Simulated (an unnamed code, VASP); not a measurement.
# AlP in two plane-wave programs, part 2 of 2

Wanted: the spread between two codes on one cell, functional and k mesh. The structure shown is the start of the unnamed-code relaxation below; VASP solves that cell, so the two are compared at the walk's first step.

VASP 6.6.1 and the unnamed code.

So far. Step 3 (VASP: single point, LDA, start cell, pair 1): The run ends at a pressure of 6.59 GPa, with forces up to 0.15 eV/Å.

**6. VASP: single point, LDA, start cell, pair 2 (continued)**

Level of this step: LDA; plane waves and PAW (Al, P) (VASP).

Numbers of over 12 decimals in the logs are rounded to 6 here.

OUTCAR, selected parts (step 6):

```text
  Total        0.8308270      0.8308270      0.8308270     -0.3267166     -0.3267166     -0.3267166
  in kB       34.3558505     34.3558505     34.3558505    -13.5101860    -13.5101860    -13.5101860
  external PRESSURE =      34.3558505 kB  Pullay stress =       0.0000000 kB

 POSITION                                       TOTAL-FORCE (eV/Angst)
 -----------------------------------------------------------------------------------
      5.46069      5.46069      5.46069        -0.069968     -0.069968     -0.069968
      4.10340      4.10340      4.10340         0.069968      0.069968      0.069968
 -----------------------------------------------------------------------------------
    total drift:                               -0.000016     -0.000016     -0.000016

  FREE ENERGIE OF THE ION-ELECTRON SYSTEM (eV)
  ---------------------------------------------------
  free  energy   TOTEN  =       -11.3910831530 eV

  energy  without entropy=      -11.3910831530  energy(sigma->0) =      -11.39108315

[... 1 part as in an earlier step ...]

[... 2 further parts left out ...]
[key lines of the parts left out:]
E-fermi :   5.6103
```

The run ends at a pressure of 3.44 GPa, with forces up to 0.12 eV/Å.

**7. Side by side**

Forces (eV/Å; atoms numbered as in POSCAR):

| atom | unnamed code x, y, z | VASP x, y, z |
| --- | --- | --- |
| Al1 | -0.069, -0.069, -0.069 | -0.070, -0.070, -0.070 |
| P2 | 0.069, 0.069, 0.069 | 0.070, 0.070, 0.070 |

The forces differ by 1.1 meV/Å r.m.s., which is 1.6 % of the r.m.s. force of 0.070 eV/Å (both taken over all components).

**8. The unnamed code: relaxation, LDA**

The two programs are compared at the cell with which this relaxation starts, whose forces are those of its first step. The cell compared in this pair holds 38.18 Å³, against 38.75 Å³ for the pair before.

The structure compared here is the start of the unnamed-code relaxation; VASP solves that cell, so the two are compared at the walk's first step.

Contents of input.yaml:

```yaml
crystal:
  lattice:
    - [0.0755679755, 2.7110085166, 2.7110085166]
    - [2.7110085166, 0.0755679755, 2.7110085166]
    - [2.7110085166, 2.7110085166, 0.0755679755]
  atoms:
    - { symbol: Al, position: [-0.0016826732, -0.0016826732, -0.0016826732] }
    - { symbol: P, position: [0.7516826732, 0.7516826732, 0.7516826732] }
  conventional_axes: [[-1, 1, 0], [0, -1, 1], [1, 1, 1]]
kpoints:
  mp_grid: { grid: [12, 12, 12] }
hamiltonian:
  xc: lda
  pseudopotentials: { kind: paw, paw: { folder: soft_1 }, xc_functional: pbe }
scf:
  occupations: { method: gaussian, width: 0.02 }
output:
  forces: true
  stress: true
  eigenvalues: true
relax:
  adjacent_minimum: "off"
  f_tol: 0.001
  max_steps: 60
  cell: { stress_tol: 0.01, fix: [a, b, gamma] }
```

The run is started by

```console
$ dft run input.yaml --threads 4 --pin off --max-ram 10240MiB --backend cpu --events-out ev --progress --plain --runs-dir out
```

What it wrote:

```text
[...]
Crystal: 2 atoms, lattice volume = 38.184 Å³
Basis set: ecut = 420 eV, 749 PW (Γ)
Bands: 8, of which v1, the nominal top of the filled ones, is band 4 counted from 1 (3 counted from 0)
Symmetry: 6 space group operations
[...]
k-points: 189 of 1728 (time reversal used)
[...]
--- Band table (eV; the first three rows and the last of 189) ---
[...]
--- Relaxed structure (4 steps of the walk, 4 accepted, 1 SCFs on fresh bases) ---
[...]
cell:  # Å, volume = 38.4147 Å³
    - [0.086652, 2.722093, 2.722093]
    - [2.722093, 0.086652, 2.722093]
    - [2.722093, 2.722093, 0.086652]
  atoms:
    - { symbol: Al, position: [-0.00256825, -0.00256825, -0.00256825] }
    - { symbol: P, position: [0.752568, 0.752568, 0.752568] }
[key lines of the parts left out:]
SCF converged after 5 iterations
Free energy (F): -1239.995895 eV
Fermi energy:    6.144660 eV
P = ⅓ Tr σ = 4.1622 GPa (41.622 kbar)
```

The job ended after 6.8 s (4 threads of Intel Xeon Platinum 8488C (Sapphire Rapids), shared host; peak memory 0.47 GiB).

**9. VASP: single point, LDA, start cell, pair 3**

The same cell, functional (in two slightly different forms), mesh and smearing now go to VASP, with its own data sets.

Contents of INCAR:

```
SYSTEM = AlP
PREC = Accurate
ENCUT = 400
EDIFF = 1E-06
NELM = 120
ISMEAR = 0
SIGMA = 0.02
LREAL = .FALSE.
ALGO = Normal
GGA = CA
NBANDS = 10
LORBIT = 11
LWAVE = .FALSE.
LCHARG = .FALSE.
ISIF = 2
LASPH = .TRUE.
GGA_COMPAT = .FALSE.
EFERMI = MIDGAP
KPAR = 2
```

Contents of POSCAR:

```
AlP
1.0
    0.0755680000      2.7110090000      2.7110090000
    2.7110090000      0.0755680000      2.7110090000
    2.7110090000      2.7110090000      0.0755680000
Al P
1 1
Direct
    0.9983172614      0.9983172614      0.9983172614
    0.7516824657      0.7516824657      0.7516824657
```

Contents of KPOINTS:

```
Automatic mesh
0
Gamma
12 12 12
0 0 0
```

Potentials, in the order of the species: Al and P (LDA family, release 64).

The run is started by

```console
$ mpirun -np 2 vasp_std
```

What it wrote:

```text
[... set-up lines as in an earlier step ...]
 entering main loop
       N       E                     dE             d eps       ncg     rms          rms(c)
DAV:   1     0.760120049108E+01    0.76012E+01   -0.27487E+03  3900   0.489E+02
DAV:   2    -0.111550118170E+02   -0.18756E+02   -0.17676E+02  4968   0.843E+01
DAV:   3    -0.118283271050E+02   -0.67332E+00   -0.67200E+00  4710   0.159E+01
DAV:   4    -0.118331934903E+02   -0.48664E-02   -0.48658E-02  4714   0.162E+00
[...]
DAV:  10    -0.113650257607E+02   -0.72835E-05   -0.46335E-05  4396   0.386E-02    0.200E-02
DAV:  11    -0.113650281707E+02   -0.24100E-05   -0.80218E-06  4388   0.160E-02    0.185E-02
DAV:  12    -0.113650277965E+02    0.37420E-06   -0.13701E-06  2154   0.541E-03
   1 F= -.11365028E+02 E0= -.11365028E+02  d E =0.000000E+00
```

Hardware: 2 MPI ranks of Intel Xeon Platinum 8488C (Sapphire Rapids), shared host.

OUTCAR, selected parts (step 9):

```text
  Total        1.1865994      1.1865994      1.1865994     -0.4998068     -0.4998068     -0.4998068
  in kB       49.7893087     49.7893087     49.7893087    -20.9717238    -20.9717238    -20.9717238
  external PRESSURE =      49.7893087 kB  Pullay stress =       0.0000000 kB

 POSITION                                       TOTAL-FORCE (eV/Angst)
 -----------------------------------------------------------------------------------
      5.48833      5.48833      5.48833        -0.078242     -0.078242     -0.078242
      4.13244      4.13244      4.13244         0.078242      0.078242      0.078242
 -----------------------------------------------------------------------------------
    total drift:                               -0.000052     -0.000052     -0.000052

  FREE ENERGIE OF THE ION-ELECTRON SYSTEM (eV)
  ---------------------------------------------------
  free  energy   TOTEN  =       -11.3650277965 eV

  energy  without entropy=      -11.3650277965  energy(sigma->0) =      -11.36502780

[... 1 part as in an earlier step ...]

[... 2 further parts left out ...]
[key lines of the parts left out:]
E-fermi :   5.7554
```

The run ends at a pressure of 4.98 GPa, with forces up to 0.14 eV/Å.

**10. Side by side**

Forces (eV/Å; atoms numbered as in POSCAR):

| atom | unnamed code x, y, z | VASP x, y, z |
| --- | --- | --- |
| Al1 | -0.076, -0.076, -0.076 | -0.078, -0.078, -0.078 |
| P2 | 0.076, 0.076, 0.076 | 0.078, 0.078, 0.078 |

The forces differ by 1.8 meV/Å r.m.s., which is 2.3 % of the r.m.s. force of 0.078 eV/Å (both taken over all components).

**11. Outcome**

| Property | Result |
| --- | --- |
| r.m.s. force difference (single point, LDA, start cell, pair 1) | 2.4 meV/Å |
| r.m.s. force difference (single point, LDA, start cell, pair 2) | 1.1 meV/Å |
| r.m.s. force difference (single point, LDA, start cell, pair 3) | 1.8 meV/Å |

**Reading.** The r.m.s. force difference is 2.4 meV/Å (single point, LDA, start cell, pair 1), within the 12 meV/Å picked in this series as the mark of a large difference. 11 further pairs of this series are not shown here. How closely two codes agree says nothing of how well the functional describes the real material.

[Lines on the potential files, build, host, timing and source positions are cut from VASP's logs without a mark.]

[Logs are printed without paths, hosts, clocks, repeated set-up lines and the standing remarks that a program may print on its own settings, such as how far it seeks lower states.]

[Hosts, paths, dates, database ids (printed as entryN), source tags and the programs' standing remarks are cut or masked in the printed files.]

[VASP runs that did not converge can be left out without a line of their own.]
